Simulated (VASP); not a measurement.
# TePd (P6_3/mmc) in VASP: a series of runs, part 2 of 3

VASP 6.6.1. The steps go on from the part before.

## Step 3: Single point, PBEsol (19.13 Å³/atom)

This run uses another cell than the first one, of 19.13 Å³/atom.

Contents of INCAR:

```
  PREC = Accurate
  ENCUT = 520
  EDIFF = 1E-6
  ISMEAR = 0
  SIGMA = 0.1
  LREAL = False
  LASPH = True
  NELM = 80
  ALGO = Normal
  ISIF = 2
  LWAVE = False
  LCHARG = True
  GGA = PS
  LELF = True
  LVHAR = True
  NBANDS = 24
```

Contents of KPOINTS:

```
regular mesh
0
Gamma
  12 12 8
```

Contents of POSCAR:

```
TePd
1.0
    4.0308673337      0.0000000000      0.0000000000
   -2.0154336669      3.4908335103      0.0000000000
    0.0000000000      0.0000000000      5.4371949895
Te Pd
2 2
Direct
    0.3333333333      0.6666666667      0.2500000000
    0.6666666667      0.3333333333      0.7500000000
    0.0000000000      0.0000000000      0.0000000000
    0.0000000000      0.0000000000      0.5000000000
```

Potentials or basis: VASP PAW PBE potentials, release 64 (Te, Pd).

Started as:

```console
$ cat potpaw_PBE.64/Te/POTCAR potpaw_PBE.64/Pd/POTCAR > POTCAR
$ mpirun -np 1 vasp_std > vasp.out
```

OUTCAR:

```text
PREC = Accurate
   ENCUT = 520
   EDIFF = 1E-6
   ISMEAR = 0
   LREAL = False
   LASPH = True
   NELM = 80
   ISIF = 2
   GGA = PS

 ion  position               nearest neighbor table
   1  0.333  0.667  0.250-   3 2.70   4 2.70   3 2.70   4 2.70   3 2.70   4 2.70   2 3.58   2 3.58
                             2 3.58   2 3.58   2 3.58   2 3.58
   2  0.667  0.333  0.750-   3 2.70   4 2.70   3 2.70   4 2.70   3 2.70   4 2.70   1 3.58   1 3.58
                             1 3.58   1 3.58   1 3.58   1 3.58
   3  0.000  0.000  0.000-   1 2.70   2 2.70   2 2.70   1 2.70   2 2.70   1 2.70   4 2.72   4 2.72

   4  0.000  0.000  0.500-   1 2.70   2 2.70   2 2.70   1 2.70   2 2.70   1 2.70   3 2.72   3 2.72

  LATTYP: Found a hexagonal cell.
 ALAT       =     4.0308673337
 C/A-ratio  =     1.3488895911

  Lattice vectors:

 A1 = (   4.0308673337,   0.0000000000,   0.0000000000)
 A2 = (  -2.0154336669,   3.4908335103,   0.0000000000)
 A3 = (   0.0000000000,   0.0000000000,   5.4371949895)

Analysis of symmetry for initial positions (statically):
=====================================================================
 Subroutine PRICEL returns:
 Original cell was already a primitive cell.

 Routine SETGRP: Setting up the symmetry group for a
 hexagonal supercell.

 Subroutine GETGRP returns: Found 24 space group operations
 (whereof 12 operations were pure point group operations)
 out of a pool of 24 trial point group operations.

The static configuration has the point symmetry D_3d.
 The point group associated with its full space group is D_6h.

Analysis of symmetry for dynamics (positions and initial velocities):
=====================================================================
 Subroutine PRICEL returns:
 Original cell was already a primitive cell.

 Routine SETGRP: Setting up the symmetry group for a
 hexagonal supercell.

 Subroutine GETGRP returns: Found 24 space group operations
 (whereof 12 operations were pure point group operations)
 out of a pool of 24 trial point group operations.

The dynamic configuration has the point symmetry D_3d.
 The point group associated with its full space group is D_6h.

 Subroutine INISYM returns: Found 24 space group operations
 (whereof 12 operations are pure point group operations),
 and found     1 'primitive' translations

----------------------------------------------------------------------------------------

                                     Primitive cell

  volume of cell :      76.5072

  direct lattice vectors                    reciprocal lattice vectors
     4.030867334  0.000000000  0.000000000     0.248085565  0.143232268  0.000000000
    -2.015433667  3.490833510  0.000000000     0.000000000  0.286464535  0.000000000
     0.000000000  0.000000000  5.437194990     0.000000000  0.000000000  0.183918363

  length of vectors
     4.030867334  4.030867334  5.437194990     0.286464535  0.286464535  0.183918363

  position of ions in fractional coordinates (direct lattice)
     0.333333333  0.666666667  0.250000000
     0.666666667  0.333333333  0.750000000
     0.000000000  0.000000000  0.000000000
     0.000000000  0.000000000  0.500000000

  ion indices of the primitive-cell ions
   primitive index   ion index
                 1           1
                 2           2
[... 27 lines left out ...]
 Found     95 irreducible k-points:

 Following reciprocal coordinates:
            Coordinates               Weight
  0.000000  0.000000  0.000000      1.000000
  0.083333  0.000000  0.000000      6.000000
  0.166667  0.000000  0.000000      6.000000
  0.250000  0.000000  0.000000      6.000000
  0.333333  0.000000  0.000000      6.000000
  0.416667 -0.000000  0.000000      6.000000
[... 16 lines left out ...]
  0.250000  0.000000  0.125000     12.000000
  0.333333  0.000000  0.125000     12.000000
 [... further k-points ...]
   k-points           NKPTS =     95   k-points in BZ     NKDIM =     95   number of bands    NBANDS=     24
   number of dos      NEDOS =    301   number of ions     NIONS =      4
   total plane-waves  NPLWV =  36000
   dimension x,y,z NGX =    30 NGY =   30 NGZ =   40
   dimension x,y,z NGXF=    60 NGYF=   60 NGZF=   80
   ions per type =               2   2
   NGX,Y,Z   is equivalent  to a cutoff of  12.37, 12.37, 12.23 a.u.
   NGXF,Y,Z  is equivalent  to a cutoff of  24.75, 24.75, 24.46 a.u.
 SYSTEM =  unknown system
   PREC   = accura    normal or accurate (medium, high low for compatibility)
   ISTART =      0    job   : 0-new  1-cont  2-samecut
   ICHARG =      2    charge: 1-file 2-atom 10-const
   ISPIN  =      1    spin polarized calculation?
   LNONCOLLINEAR =      F non collinear calculations
   LSORBIT =      F    spin-orbit coupling
   LASPH  =      T    aspherical Exc in radial PAW
   ENCUT  =  520.0 eV  38.22 Ry    6.18 a.u.   7.49  7.49 10.11*2*pi/ulx,y,z
   NELM   =     80;   NELMIN=  2; NELMDL= -5     # of ELM steps
   EDIFF  = 0.1E-05   stopping-criterion for ELM
   LREAL  =      F    real-space projection
   EDIFFG = 0.1E-04   stopping-criterion for IOM
   NSW    =      0    number of steps for IOM
   IBRION =     -1    ionic relax: 0-MD 1-quasi-New 2-CG
   NFREE  =      0    steps in history (QN), initial steepest desc. (CG)
   ISIF   =      2    stress and relaxation
   ISYM   =      2    0-nonsym 1-usesym 2-fastsym
   POTIM  = 0.5000    time-step for ionic-motion
   TEBEG  =    0.0;   TEEND  =   0.0 temperature during run
   PSTRESS=    0.0 pullay stress
   NELECT =      32.0000    total number of electrons
   NUPDOWN=      -1.0000    fix difference up-down
   EMIN   =  10.00;   EMAX   =-10.00  energy-range for DOS
   EFERMI =   0.00;   METHOD = LEGACY
   ISMEAR =     0;   SIGMA  =   0.10  broadening in eV -4-tet -1-fermi 0-gaus
   EFERMI_NEDOS =   21; number of points for ismear=-14 and -15
   IALGO  =     38    algorithm
   IMIX   =      4    mixing-type and parameters
     AMIX     =   0.40;   BMIX     =  1.00
     AMIX_MAG =   1.60;   BMIX_MAG =  1.00
  volume/ion in A,a.u.               =      19.13       129.07
  Fermi-wavevector in a.u.,A,eV,Ry     =   1.224308  2.313606 20.394177  1.498930
  Thomas-Fermi vector in A             =   2.359387
   LORBIT       =      0    0 simple, 1 ext, 2 COOP (PROOUT), +10 PAW based schemes
   GGA     = PS    functional components
   LHFCALC =     F    Hartree Fock is set to
   AEXX    =    0.0000 exact exchange contribution
   IVDW    =     0    specifies the selected vdW correction
   LEPSILON=     F    determine dielectric tensor
   LRPA    =     F    only Hartree local field effects (RPA)
 non-spin polarized calculation
 Gauss-broadening in eV      SIGMA  =   0.10
  energy-cutoff  :      520.00
  volume of cell :       76.51
 maximum number of plane-waves:      2079
 NGX is ok and might be reduce to    30
   NGX = 15   NGY = 15   NGZ = 21

 number of electron      32.0000013 magnetization

 Free energy of the ion-electron system (eV)
  ---------------------------------------------------
  ext. energy  EPLUGINS =         0.00000000
  ---------------------------------------------------
  free energy    TOTEN  =       -20.21423863 eV

  energy without entropy =      -20.20146996  energy(sigma->0) =      -20.20785430

 E-fermi :  10.7923     XC(G=0): -11.8015

 val. band max:       10.7873706768   @ k =   0.4167   0.1667   0.2500
 cond. band min:      10.7978308306   @ k =   0.2500   0.1667   0.2500
 fundamental gap:      0.0104601538
 Fermi energy:        10.7923325804

 k-point     1 :       0.0000    0.0000    0.0000
  band No.  band energies     occupation
      1      -3.6141      2.00000
      2      -0.6334      2.00000
      3       3.3789      2.00000
      4       4.4860      2.00000
      5       4.4860      2.00000
      6       5.4382      2.00000
[... 637 lines left out ...]
     23      18.0983      0.00000
     24      19.4204      0.00000

 [... further k-points ...]

------------------------ aborting loop because EDIFF is reached ----------------------------------------

  FORCE on cell =-STRESS in cart. coord.  units (eV):
  Direction    XX          YY          ZZ          XY          YZ          ZX
  --------------------------------------------------------------------------------------
  -------------------------------------------------------------------------------------
  Total        6.6846706      6.6846706      6.6603254     -0.0000000      0.0000000      0.0000000
  in kB      139.9871093    139.9871093    139.4772837     -0.0000000      0.0000000      0.0000000
  external PRESSURE =     139.8171674 kB  Pullay stress =       0.0000000 kB

 VOLUME and BASIS-vectors are now :
 -----------------------------------------------------------------------------
  energy-cutoff  :      520.00
  volume of cell :       76.51
      direct lattice vectors                 reciprocal lattice vectors
     4.030867334  0.000000000  0.000000000     0.248085565  0.143232268  0.000000000
    -2.015433667  3.490833510  0.000000000     0.000000000  0.286464535  0.000000000
     0.000000000  0.000000000  5.437194990     0.000000000  0.000000000  0.183918363

 POSITION                                       TOTAL-FORCE (eV/Angst)
 -----------------------------------------------------------------------------------
     -0.00000      2.32722      1.35930         0.000000      0.000000      0.000000
      2.01543      1.16361      4.07790        -0.000000     -0.000000      0.000000
      0.00000      0.00000      0.00000         0.000000      0.000000      0.000000
      0.00000      0.00000      2.71860         0.000000      0.000000      0.000000
 -----------------------------------------------------------------------------------
    total drift:                               -0.000000      0.000000     -0.000000

  FREE ENERGIE OF THE ION-ELECTRON SYSTEM (eV)
  ---------------------------------------------------
  free  energy   TOTEN  =       -20.2142386347 eV

  energy  without entropy=      -20.2014699577  energy(sigma->0) =      -20.20785430
```

OSZICAR:

```text
N       E                     dE             d eps       ncg     rms          rms(c)
DAV:   1     0.175450164419E+03    0.17545E+03   -0.14111E+04  4560   0.119E+03
DAV:   2    -0.138257613549E+02   -0.18928E+03   -0.17708E+03  5344   0.253E+02
DAV:   3    -0.204824148249E+02   -0.66567E+01   -0.65720E+01  5576   0.478E+01
DAV:   4    -0.205650108999E+02   -0.82596E-01   -0.82576E-01  5312   0.565E+00
DAV:   5    -0.205670545020E+02   -0.20436E-02   -0.20436E-02  5784   0.879E-01    0.201E+01
DAV:   6    -0.203083501466E+02    0.25870E+00   -0.67537E-01  4936   0.773E+00    0.118E+01
DAV:   7    -0.202479452418E+02    0.60405E-01   -0.23017E-01  4872   0.471E+00    0.258E+00
DAV:   8    -0.202144845503E+02    0.33461E-01   -0.11147E-01  4960   0.336E+00    0.896E-01
DAV:   9    -0.202147338957E+02   -0.24935E-03   -0.46269E-03  5584   0.387E-01    0.585E-01
DAV:  10    -0.202143562772E+02    0.37762E-03   -0.25469E-03  4864   0.366E-01    0.138E-01
DAV:  11    -0.202142457126E+02    0.11056E-03   -0.19466E-04  5528   0.137E-01    0.124E-01
DAV:  12    -0.202142408738E+02    0.48388E-05   -0.26898E-05  5144   0.283E-02    0.334E-02
DAV:  13    -0.202142392497E+02    0.16241E-05   -0.14148E-06  3776   0.950E-03    0.133E-02
DAV:  14    -0.202142386347E+02    0.61499E-06   -0.10660E-06  2640   0.805E-03
   1 F= -.20214239E+02 E0= -.20207854E+02  d E =-.127687E-01
```

stdout:

```text
POSCAR found type information on POSCAR TePd
 POSCAR found :  2 types and       4 ions
 scaLAPACK will be used
 -----------------------------------------------------------------------------
|                                                                             |
|                                                                             |
|     You enforced a specific xc type in the INCAR file but a different       |
|     I HOPE YOU KNOW WHAT YOU ARE DOING!                                     |
|                                                                             |
 -----------------------------------------------------------------------------

 LDA part: xc-table for (Slater+PW92), standard interpolation
 POSCAR, INCAR and KPOINTS ok, starting setup
 FFT: planning ... GRIDC
 FFT: planning ... GRID_SOFT
 FFT: planning ... GRID
 WAVECAR not read
 entering main loop
```

Wall time 77 s (1 thread of Intel Xeon 6975P-C (Granite Rapids), shared host); peak memory 0.29 GiB.

What came out:

* Free energy: -20.2142 eV
* Pressure: 14.0 GPa
* Band gap on the k mesh: zero (bands 16 and 17 overlap by 1.53 eV)

Caveat: the cell stands under pressure; the PAW data sets were made with another functional, which shifts forces and pressure a little; spin-orbit coupling is left out, which moves the levels of the heavy elements.

[end of part 2 of 3]
